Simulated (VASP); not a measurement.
## BaAlSiH: single point with LDA

The system is BaAlSiH.

```
Ba Al Si H
1.0
     4.98436    0.00000    0.00000
    -2.49218    4.31658    0.00000
     0.00000    0.00000    5.26255
Ba Al Si H
1 1 1 1
Cartesian
  4.9844 0.0000 0.0023
  2.4922 1.4389 2.4484
  0.0000 2.8777 2.8539
  2.4922 1.4389 0.7100
```

The cell comes from a database or a generator and needn't be the stable form of this composition.

The cell isn't the ideal one: strain +0.1500 x Voigt [1, 1, 0, 0, 0, 0], atoms carried along.

| Item | Value |
| --- | --- |
| Program | VASP 6.6.1 |
| Task | single point |
| Functional | LDA |
| Potentials or basis | VASP PAW LDA potentials, release 64 (Ba_sv, Al, Si, H) |
| Cutoff | 520 eV |
| k mesh | 9 × 9 × 6 |
| Occupations | gaussian, width 0.05 eV |
| Spin | no spin polarisation |
| Dipole correction | no |
| Further INCAR settings | ALGO = Normal; EDIFF = 1e-06; NBANDS = 17 |

The pressure is -9.9 GPa, the largest force is 0.078 eV/Å and the band gap on the k mesh is none (metal or under the smearing width).

Forces in eV/Å, atoms in the order of the input:
```
Ba   0.000  0.000 -0.066
Al   0.000  0.000 -0.021
Si   0.000  0.000  0.078
H    0.000  0.000  0.010
```

Stress tensor (GPa, compression positive):
```
-12.31   0.00   0.00
  0.00 -12.31   0.00
  0.00   0.00  -5.17
```

Levels at points of the mesh, in eV from the Fermi level:
```
           k point  band 5  band 6  band 7  band 8  band 9  band 10  band 11  band 12  band 13  band 14
(0.00, 0.00, 0.00)   -7.73   -4.10   -0.72   -0.72   -0.32    -0.14     2.36     2.36     3.05     3.43
(0.00, 0.00, 0.50)   -7.24   -4.77   -0.88   -0.35   -0.35     0.40     1.16     1.16     2.15     2.15
```

Run time: 61 s on 1 thread of Intel(R) Xeon(R) Platinum 8488C (Sapphire Rapids) (shared host), peak memory 0.3 GiB.

The run has no spin-orbit coupling, so splittings on Ba are missing.
